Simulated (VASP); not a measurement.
# LiPb (R-3m) in VASP: notebook

Runs on LiPb. Level: r2SCAN. Tasks: single point.

All numbers are computed with VASP 6.6.1; they aren't measurements. Logs are shortened: lines on timing, memory, paths and dates and some standing lists are left out, and cuts for length are marked.

## Step 1: The cell of the first run

The structure is trigonal, space group R-3m (No. 166). The conventional cell has a = 4.862 Å, b = 4.862 Å, c = 6.497 Å, α = 90.00°, β = 90.00°, γ = 120.00°. Li (site symmetry -3m) has 8 Pb at 3.01 to 3.25 Å and 6 Li at 3.55 Å within 4.0 Å. Within 4.0 Å of Pb (site symmetry -3m) lie 8 Li at 3.01 to 3.25 Å and 6 Pb at 3.55 Å.

## Step 2: Single point, r2SCAN (strain -0.025 along x and y, +0.050 along z)

Contents of POSCAR:

```
LiPb
1.0
    2.4311627768      1.4036324836      2.1658035000
   -2.4311627768      1.4036324836      2.1658035000
    0.0000000000     -2.8072649673      2.1658035000
Li Pb
1 1
Direct
    0.5000000000      0.5000000000      0.5000000000
    0.0000000000      0.0000000000      0.0000000000
```

Contents of INCAR.step1:

```
SYSTEM = LiPb
  PREC = Accurate
  ENCUT = 520
  ISMEAR = 0
  SIGMA = 0.15
  LREAL = .FALSE.
  LASPH = .TRUE.
  NELM = 60
  NBANDS = 16
  GGA = PE
  ALGO = Normal
  EDIFF = 1E-4
  LWAVE = .TRUE.
  LCHARG = .FALSE.
```

Contents of INCAR.step2:

```
SYSTEM = LiPb
  PREC = Accurate
  ENCUT = 520
  EDIFF = 1E-6
  ISMEAR = 0
  SIGMA = 0.15
  LREAL = .FALSE.
  LASPH = .TRUE.
  NELM = 60
  ALGO = Normal
  ISIF = 2
  LWAVE = .FALSE.
  LCHARG = .FALSE.
  METAGGA = R2SCAN
  LMIXTAU = .TRUE.
  NBANDS = 16
  ISTART = 1
```

Contents of KPOINTS:

```
Automatic mesh
0
G
  12 12 12
  0 0 0
```

Potentials or basis: VASP PAW PBE potentials, release 64 (Li_sv, Pb_d).

Run with:

```
$ cat potpaw_PBE.64/Li_sv/POTCAR potpaw_PBE.64/Pb_d/POTCAR > POTCAR
$ cp INCAR.step1 INCAR
$ mpirun -np 1 vasp_std > vasp.out
$ cp INCAR.step2 INCAR
$ mpirun -np 1 vasp_std > vasp.out
```

OUTCAR:

```text
SYSTEM = LiPb
   PREC = Accurate
   ENCUT = 520
   EDIFF = 1E-6
   ISMEAR = 0
   LREAL = .FALSE.
   LASPH = .TRUE.
   NELM = 60
   ISIF = 2
   METAGGA = R2SCAN
   ISTART = 1

 ion  position               nearest neighbor table
   1  0.500  0.500  0.500-   2 3.01   2 3.01   2 3.01   2 3.01   2 3.01   2 3.01   2 3.25   2 3.25

   2  0.000  0.000  0.000-   1 3.01   1 3.01   1 3.01   1 3.01   1 3.01   1 3.01   1 3.25   1 3.25

  LATTYP: Found a trigonal (rhomboedric) cell.
 ALAT       =     3.5456228504
 COS(alpha) =     0.0596857972

  Lattice vectors:

 A1 = (   2.4311627768,   1.4036324836,   2.1658035000)
 A2 = (  -2.4311627768,   1.4036324836,   2.1658035000)
 A3 = (   0.0000000000,  -2.8072649673,   2.1658035000)

Analysis of symmetry for initial positions (statically):
=====================================================================
 Subroutine PRICEL returns:
 Original cell was already a primitive cell.

 Routine SETGRP: Setting up the symmetry group for a
 trigonal (rhombohedral) supercell.

 Subroutine GETGRP returns: Found 12 space group operations
 (whereof 12 operations were pure point group operations)
 out of a pool of 12 trial point group operations.

The static configuration has the point symmetry D_3d.

Analysis of symmetry for dynamics (positions and initial velocities):
=====================================================================
 Subroutine PRICEL returns:
 Original cell was already a primitive cell.

 Routine SETGRP: Setting up the symmetry group for a
 trigonal (rhombohedral) supercell.

 Subroutine GETGRP returns: Found 12 space group operations
 (whereof 12 operations were pure point group operations)
 out of a pool of 12 trial point group operations.

The dynamic configuration has the point symmetry D_3d.

 Subroutine INISYM returns: Found 12 space group operations
 (whereof 12 operations are pure point group operations),
 and found     1 'primitive' translations

----------------------------------------------------------------------------------------

                                     Primitive cell

  volume of cell :      44.3443

  direct lattice vectors                    reciprocal lattice vectors
     2.431162777  1.403632484  2.165803500     0.205662905  0.118739534  0.153907468
    -2.431162777  1.403632484  2.165803500    -0.205662905  0.118739534  0.153907468
     0.000000000 -2.807264967  2.165803500     0.000000000 -0.237479068  0.153907468

  length of vectors
     3.545622850  3.545622850  3.545622850     0.282990841  0.282990841  0.282990841

  position of ions in fractional coordinates (direct lattice)
     0.500000000  0.500000000  0.500000000
     0.000000000  0.000000000  0.000000000
[... 75 lines left out ...]
   ENCUT  =  520.0 eV  38.22 Ry    6.18 a.u.   6.59  6.59  6.59*2*pi/ulx,y,z
   NELM   =     60;   NELMIN=  2; NELMDL=  0     # of ELM steps
   EDIFF  = 0.1E-05   stopping-criterion for ELM
   LREAL  =      F    real-space projection
   EDIFFG = 0.1E-04   stopping-criterion for IOM
   NSW    =      0    number of steps for IOM
   IBRION =     -1    ionic relax: 0-MD 1-quasi-New 2-CG
   NFREE  =      0    steps in history (QN), initial steepest desc. (CG)
   ISIF   =      2    stress and relaxation
   ISYM   =      2    0-nonsym 1-usesym 2-fastsym
   POTIM  = 0.5000    time-step for ionic-motion
   TEBEG  =    0.0;   TEEND  =   0.0 temperature during run
   PSTRESS=    0.0 pullay stress
   NELECT =      17.0000    total number of electrons
   NUPDOWN=      -1.0000    fix difference up-down
   EMIN   =  10.00;   EMAX   =-10.00  energy-range for DOS
   EFERMI =   0.00;   METHOD = LEGACY
   ISMEAR =     0;   SIGMA  =   0.15  broadening in eV -4-tet -1-fermi 0-gaus
   EFERMI_NEDOS =   21; number of points for ismear=-14 and -15
   IALGO  =     38    algorithm
   IMIX   =      4    mixing-type and parameters
     AMIX     =   0.40;   BMIX     =  1.00
     AMIX_MAG =   1.60;   BMIX_MAG =  1.00
  volume/ion in A,a.u.               =      22.17       149.63
  Fermi-wavevector in a.u.,A,eV,Ry     =   1.189265  2.247385 19.243410  1.414351
  Thomas-Fermi vector in A             =   2.325376
   LORBIT       =      0    0 simple, 1 ext, 2 COOP (PROOUT), +10 PAW based schemes
   METAGGA = R2SCAN    functional components
   LHFCALC =     F    Hartree Fock is set to
   AEXX    =    0.0000 exact exchange contribution
   IVDW    =     0    specifies the selected vdW correction
   LEPSILON=     F    determine dielectric tensor
   LRPA    =     F    only Hartree local field effects (RPA)
 non-spin polarized calculation
 Gauss-broadening in eV      SIGMA  =   0.15
  energy-cutoff  :      520.00
  volume of cell :       44.34
 maximum number of plane-waves:      1211
   NGX = 13   NGY = 13   NGZ = 13

 number of electron      17.0000023 magnetization

 Free energy of the ion-electron system (eV)
  ---------------------------------------------------
  ext. energy  EPLUGINS =         0.00000000
  ---------------------------------------------------
  free energy    TOTEN  =       -59.30077381 eV

  energy without entropy =      -59.29141922  energy(sigma->0) =      -59.29609651

 E-fermi :   5.5129     XC(G=0): -10.1797

 val. band max:        5.5022333366   @ k =   0.5000   0.2500   0.0000
 cond. band min:       5.5326546170   @ k =   0.2500   0.2500   0.2500
 fundamental gap:      0.0304212803
 Fermi energy:         5.5128845079

 k-point     1 :       0.0000    0.0000    0.0000
  band No.  band energies     occupation
      1     -43.0065      2.00000
      2     -11.9947      2.00000
      3     -11.9947      2.00000
      4     -11.7380      2.00000
      5     -11.7380      2.00000
      6     -11.7281      2.00000
[... 433 lines left out ...]
      3     -11.8381      2.00000
      4     -11.8086      2.00000
      5     -11.7573      2.00000
      6     -11.7414      2.00000
[... 8 lines left out ...]
     15      17.5560      0.00000
     16      17.7475      0.00000

 [... further k-points ...]
[... 5 lines left out ...]
  --------------------------------------------------------------------------------------
  -------------------------------------------------------------------------------------
  Total        0.2435281      0.2435281     -0.4287497     -0.0000000      0.0000000     -0.0000000
  in kB        8.7987686      8.7987686    -15.4909005     -0.0000000      0.0000000     -0.0000000
  external PRESSURE =       0.7022122 kB  Pullay stress =       0.0000000 kB

 VOLUME and BASIS-vectors are now :
 -----------------------------------------------------------------------------
  energy-cutoff  :      520.00
  volume of cell :       44.34
      direct lattice vectors                 reciprocal lattice vectors
     2.431162777  1.403632484  2.165803500     0.205662905  0.118739534  0.153907468
    -2.431162777  1.403632484  2.165803500    -0.205662905  0.118739534  0.153907468
     0.000000000 -2.807264967  2.165803500     0.000000000 -0.237479068  0.153907468

 POSITION                                       TOTAL-FORCE (eV/Angst)
 -----------------------------------------------------------------------------------
      0.00000     -0.00000      3.24871        -0.000000      0.000000      0.000000
      0.00000      0.00000      0.00000         0.000000      0.000000     -0.000000
 -----------------------------------------------------------------------------------
    total drift:                               -0.000000     -0.000000      0.000000

  FREE ENERGIE OF THE ION-ELECTRON SYSTEM (eV)
  ---------------------------------------------------
  free  energy   TOTEN  =       -59.3007738059 eV

  energy  without entropy=      -59.2914192199  energy(sigma->0) =      -59.29609651
```

Wall time 3.3 min (1 thread of Intel Xeon Platinum 8488C (Sapphire Rapids), shared host); peak memory 0.26 GiB.

What came out:

- Free energy: -59.3008 eV
- Band gap on the k mesh: zero (an odd number of electrons rules out a gap without spin polarisation)

Levels at points of the mesh, in eV from the Fermi level:
| k point | band 7 | band 8 | band 9 | band 10 | band 11 | band 12 |
| --- | --- | --- | --- | --- | --- | --- |
| (0.00, 0.00, 0.00) | -11.07 | 2.23 | 2.23 | 2.92 | 6.34 | 6.81 |
| (0.50, 0.00, 0.00) | -9.44 | -4.20 | 4.50 | 4.93 | 6.46 | 7.67 |
| (0.50, 0.50, 0.00) | -7.63 | -3.18 | -2.75 | 2.72 | 6.27 | 9.13 |
| (0.50, 0.50, 0.50) | -5.98 | -1.24 | -0.49 | -0.49 | 2.50 | 3.09 |

Caveat: the cell differs from its parent crystal (strain -0.025 along x and y, +0.050 along z); the cutoff is under 1.25 times the usual one of these potentials, so pressure, stress and relaxed cells hold a basis-set (Pulay) error; the PAW data sets were made with another functional, which shifts forces and pressure a little; spin-orbit coupling is left out, which moves the levels of the heavy elements.

## Step 3: Single point, r2SCAN (strain +0.050 along x and y, -0.025 along z)

Contents of POSCAR:

```
LiPb
1.0
    2.6181752981      1.5116042131      2.0111032500
   -2.6181752981      1.5116042131      2.0111032500
    0.0000000000     -3.0232084263      2.0111032500
Li Pb
1 1
Direct
    0.5000000000      0.5000000000      0.5000000000
    0.0000000000      0.0000000000      0.0000000000
```

Contents of INCAR.step1:

```
PREC = Accurate
ENCUT = 520
ISMEAR = 0
SIGMA = 0.15
LREAL = F
LASPH = T
NELM = 60
NBANDS = 16
GGA = PE
ALGO = Normal
EDIFF = 1E-4
LWAVE = T
LCHARG = F
```

Contents of INCAR.step2:

```
PREC = Accurate
ENCUT = 520
EDIFF = 1E-6
ISMEAR = 0
SIGMA = 0.15
LREAL = F
LASPH = T
NELM = 60
ALGO = Normal
ISIF = 2
LWAVE = F
LCHARG = T
METAGGA = R2SCAN
LMIXTAU = T
LELF = T
LVHAR = T
NBANDS = 16
ISTART = 1
```

Contents of KPOINTS:

```
regular mesh
0
Gamma
  12 12 12
```

Potentials or basis: VASP PAW PBE potentials, release 64 (Li_sv, Pb_d).

Run with:

```
$ cat potpaw_PBE.64/Li_sv/POTCAR potpaw_PBE.64/Pb_d/POTCAR > POTCAR
$ cp INCAR.step1 INCAR
$ mpirun -np 1 vasp_std > vasp.out
$ cp INCAR.step2 INCAR
$ mpirun -np 1 vasp_std > vasp.out
```

It took 3.5 min on 1 thread of Intel Xeon 6975P-C (Granite Rapids), shared host; peak memory 0.26 GiB.

The run converged. Its results:

```
Free energy            : -59.2862 eV
Band gap on the k mesh : zero (an odd number of electrons rules out a gap without spin polarisation)
```

Levels at points of the mesh, in eV from the Fermi level:
| k point | band 6 | band 7 | band 8 | band 9 | band 10 | band 11 | band 12 | band 13 |
| --- | --- | --- | --- | --- | --- | --- | --- | --- |
| (0.00, 0.00, 0.00) | -17.22 | -10.70 | 2.00 | 2.51 | 2.51 | 5.63 | 6.59 | 6.59 |
| (0.50, 0.00, 0.00) | -17.21 | -9.23 | -3.92 | 4.30 | 4.55 | 6.05 | 7.77 | 7.78 |
| (0.50, 0.50, 0.00) | -17.11 | -7.64 | -2.86 | -2.58 | 2.59 | 6.06 | 8.75 | 9.28 |
| (0.50, 0.50, 0.50) | -17.10 | -6.17 | -0.81 | -0.81 | -0.39 | 2.67 | 2.67 | 3.20 |

Caveat: the cell differs from its parent crystal (strain +0.050 along x and y, -0.025 along z); the cutoff is under 1.25 times the usual one of these potentials, so pressure, stress and relaxed cells hold a basis-set (Pulay) error; the PAW data sets were made with another functional, which shifts forces and pressure a little; spin-orbit coupling is left out, which moves the levels of the heavy elements.

## Step 4: Single point, r2SCAN (strain +0.025 along x and y, -0.050 along z)

Contents of POSCAR:

```
LiPb
1.0
    2.5558377910      1.4756136366      1.9595365000
   -2.5558377910      1.4756136366      1.9595365000
    0.0000000000     -2.9512272733      1.9595365000
Li Pb
1 1
Direct
    0.5000000000      0.5000000000      0.5000000000
    0.0000000000      0.0000000000      0.0000000000
```

Contents of INCAR.step1:

```
  PREC = Accurate
  ENCUT = 520
  ISMEAR = 0
  SIGMA = 0.15
  LREAL = False
  LASPH = True
  NELM = 100
  NBANDS = 16
  GGA = PE
  ALGO = Normal
  EDIFF = 1E-4
  LWAVE = True
  LCHARG = False
```

Contents of INCAR.step2:

```
  PREC = Accurate
  ENCUT = 520
  EDIFF = 1E-6
  ISMEAR = 0
  SIGMA = 0.15
  LREAL = False
  LASPH = True
  NELM = 100
  ALGO = Normal
  ISIF = 2
  LWAVE = False
  LCHARG = True
  METAGGA = R2SCAN
  LMIXTAU = True
  LELF = True
  LVHAR = True
  NBANDS = 16
  ISTART = 1
```

KPOINTS is that of step 3.

Potentials or basis: VASP PAW PBE potentials, release 64 (Li_sv, Pb_d).

Run with:

```
$ cat potpaw_PBE.64/Li_sv/POTCAR potpaw_PBE.64/Pb_d/POTCAR > POTCAR
$ cp INCAR.step1 INCAR
$ mpirun -np 1 vasp_std > vasp.out
$ cp INCAR.step2 INCAR
$ mpirun -np 1 vasp_std > vasp.out
```

OUTCAR:

```text
PREC = Accurate
   ENCUT = 520
   EDIFF = 1E-6
   ISMEAR = 0
   LREAL = False
   LASPH = True
   NELM = 100
   ISIF = 2
   METAGGA = R2SCAN
   ISTART = 1

 ion  position               nearest neighbor table
   1  0.500  0.500  0.500-   2 2.94   2 2.94   2 3.11   2 3.11   2 3.11   2 3.11   2 3.11   2 3.11

   2  0.000  0.000  0.000-   1 2.94   1 2.94   1 3.11   1 3.11   1 3.11   1 3.11   1 3.11   1 3.11

  LATTYP: Found a trigonal (rhomboedric) cell.
 ALAT       =     3.5425309756
 COS(alpha) =    -0.0410444129

  Lattice vectors:

 A1 = (   2.5558377910,   1.4756136366,   1.9595365000)
 A2 = (  -2.5558377910,   1.4756136366,   1.9595365000)
 A3 = (   0.0000000000,  -2.9512272733,   1.9595365000)

Analysis of symmetry for initial positions (statically):
=====================================================================
 Subroutine PRICEL returns:
 Original cell was already a primitive cell.

 Routine SETGRP: Setting up the symmetry group for a
 trigonal (rhombohedral) supercell.

 Subroutine GETGRP returns: Found 12 space group operations
 (whereof 12 operations were pure point group operations)
 out of a pool of 12 trial point group operations.

The static configuration has the point symmetry D_3d.

Analysis of symmetry for dynamics (positions and initial velocities):
=====================================================================
 Subroutine PRICEL returns:
 Original cell was already a primitive cell.

 Routine SETGRP: Setting up the symmetry group for a
 trigonal (rhombohedral) supercell.

 Subroutine GETGRP returns: Found 12 space group operations
 (whereof 12 operations were pure point group operations)
 out of a pool of 12 trial point group operations.

The dynamic configuration has the point symmetry D_3d.

 Subroutine INISYM returns: Found 12 space group operations
 (whereof 12 operations are pure point group operations),
 and found     1 'primitive' translations

[... 106 lines left out ...]
   NUPDOWN=      -1.0000    fix difference up-down
   EMIN   =  10.00;   EMAX   =-10.00  energy-range for DOS
   EFERMI =   0.00;   METHOD = LEGACY
   ISMEAR =     0;   SIGMA  =   0.15  broadening in eV -4-tet -1-fermi 0-gaus
   EFERMI_NEDOS =   21; number of points for ismear=-14 and -15
   IALGO  =     38    algorithm
   IMIX   =      4    mixing-type and parameters
     AMIX     =   0.40;   BMIX     =  1.00
     AMIX_MAG =   1.60;   BMIX_MAG =  1.00
  volume/ion in A,a.u.               =      22.17       149.62
  Fermi-wavevector in a.u.,A,eV,Ry     =   1.189290  2.247431 19.244213  1.414410
  Thomas-Fermi vector in A             =   2.325400
   LORBIT       =      0    0 simple, 1 ext, 2 COOP (PROOUT), +10 PAW based schemes
   METAGGA = R2SCAN    functional components
   LHFCALC =     F    Hartree Fock is set to
   AEXX    =    0.0000 exact exchange contribution
   IVDW    =     0    specifies the selected vdW correction
   LEPSILON=     F    determine dielectric tensor
   LRPA    =     F    only Hartree local field effects (RPA)
 non-spin polarized calculation
 Gauss-broadening in eV      SIGMA  =   0.15
  energy-cutoff  :      520.00
  volume of cell :       44.34
 maximum number of plane-waves:      1219
 NGX is ok and might be reduce to    28
   NGX = 13   NGY = 13   NGZ = 13

 number of electron      17.0000025 magnetization

 Free energy of the ion-electron system (eV)
  ---------------------------------------------------
  ext. energy  EPLUGINS =         0.00000000
  ---------------------------------------------------
  free energy    TOTEN  =       -59.30744631 eV

  energy without entropy =      -59.29783020  energy(sigma->0) =      -59.30263825

 E-fermi :   5.5384     XC(G=0): -10.1811

 val. band max:        5.5377874603   @ k =   0.5000   0.3333   0.3333
 cond. band min:       5.5399184811   @ k =   0.1667   0.0000   0.0000
 fundamental gap:      0.0021310208
 Fermi energy:         5.5383985670

 k-point     1 :       0.0000    0.0000    0.0000
  band No.  band energies     occupation
      1     -43.0111      2.00000
      2     -11.9892      2.00000
      3     -11.9892      2.00000
      4     -11.7343      2.00000
      5     -11.7218      2.00000
      6     -11.7218      2.00000
[... 433 lines left out ...]
      3     -11.8341      2.00000
      4     -11.8006      2.00000
      5     -11.7445      2.00000
      6     -11.7370      2.00000
[... 8 lines left out ...]
     15      16.7304      0.00000
     16      19.0668      0.00000

 [... further k-points ...]
[... 5 lines left out ...]
  --------------------------------------------------------------------------------------
  -------------------------------------------------------------------------------------
  Total       -0.2083605     -0.2083605      0.4763564      0.0000000     -0.0000000      0.0000000
  in kB       -7.5286223     -7.5286223     17.2120291      0.0000000     -0.0000000      0.0000000
  external PRESSURE =       0.7182615 kB  Pullay stress =       0.0000000 kB

 VOLUME and BASIS-vectors are now :
 -----------------------------------------------------------------------------
  energy-cutoff  :      520.00
  volume of cell :       44.34
      direct lattice vectors                 reciprocal lattice vectors
     2.555837791  1.475613637  1.959536500     0.195630568  0.112947361  0.170108254
    -2.555837791  1.475613637  1.959536500    -0.195630568  0.112947361  0.170108254
     0.000000000 -2.951227273  1.959536500     0.000000000 -0.225894723  0.170108254

 POSITION                                       TOTAL-FORCE (eV/Angst)
 -----------------------------------------------------------------------------------
      0.00000     -0.00000      2.93930        -0.000000      0.000000      0.000000
      0.00000      0.00000      0.00000         0.000000     -0.000000     -0.000000
 -----------------------------------------------------------------------------------
    total drift:                               -0.000000     -0.000000      0.000000

  FREE ENERGIE OF THE ION-ELECTRON SYSTEM (eV)
  ---------------------------------------------------
  free  energy   TOTEN  =       -59.3074463093 eV

  energy  without entropy=      -59.2978301974  energy(sigma->0) =      -59.30263825
```

OUTCAR.step1:

```text
PREC = Accurate
   ENCUT = 520
   ISMEAR = 0
   LREAL = False
   LASPH = True
[... 680 lines left out ...]
      0.00000     -0.00000      2.93930         0.000000      0.000000     -0.000000
      0.00000      0.00000      0.00000        -0.000000     -0.000000      0.000000
 -----------------------------------------------------------------------------------
    total drift:                               -0.000000     -0.000000      0.000000

  FREE ENERGIE OF THE ION-ELECTRON SYSTEM (eV)
  ---------------------------------------------------
  free  energy   TOTEN  =        -6.0006071182 eV

  energy  without entropy=       -5.9905206239  energy(sigma->0) =       -5.99556387
```

It took 5.8 min on 1 thread of Intel Xeon Platinum 8259CL at 2.50GHz (Skylake/Cascade Lake), shared host; peak memory 0.26 GiB.

Results:

```yaml
Free_energy: -59.3074 eV
Band_gap_on_the_k_mesh: zero (an odd number of electrons rules out a gap without spin polarisation)
```

Caveat: the cell differs from its parent crystal (strain +0.025 along x and y, -0.050 along z); the cutoff is under 1.25 times the usual one of these potentials, so pressure, stress and relaxed cells hold a basis-set (Pulay) error; the PAW data sets were made with another functional, which shifts forces and pressure a little; spin-orbit coupling is left out, which moves the levels of the heavy elements.

[end of part 1 of 2]

The gap in the log of VASP goes by the Fermi energy; the results here count the filled bands.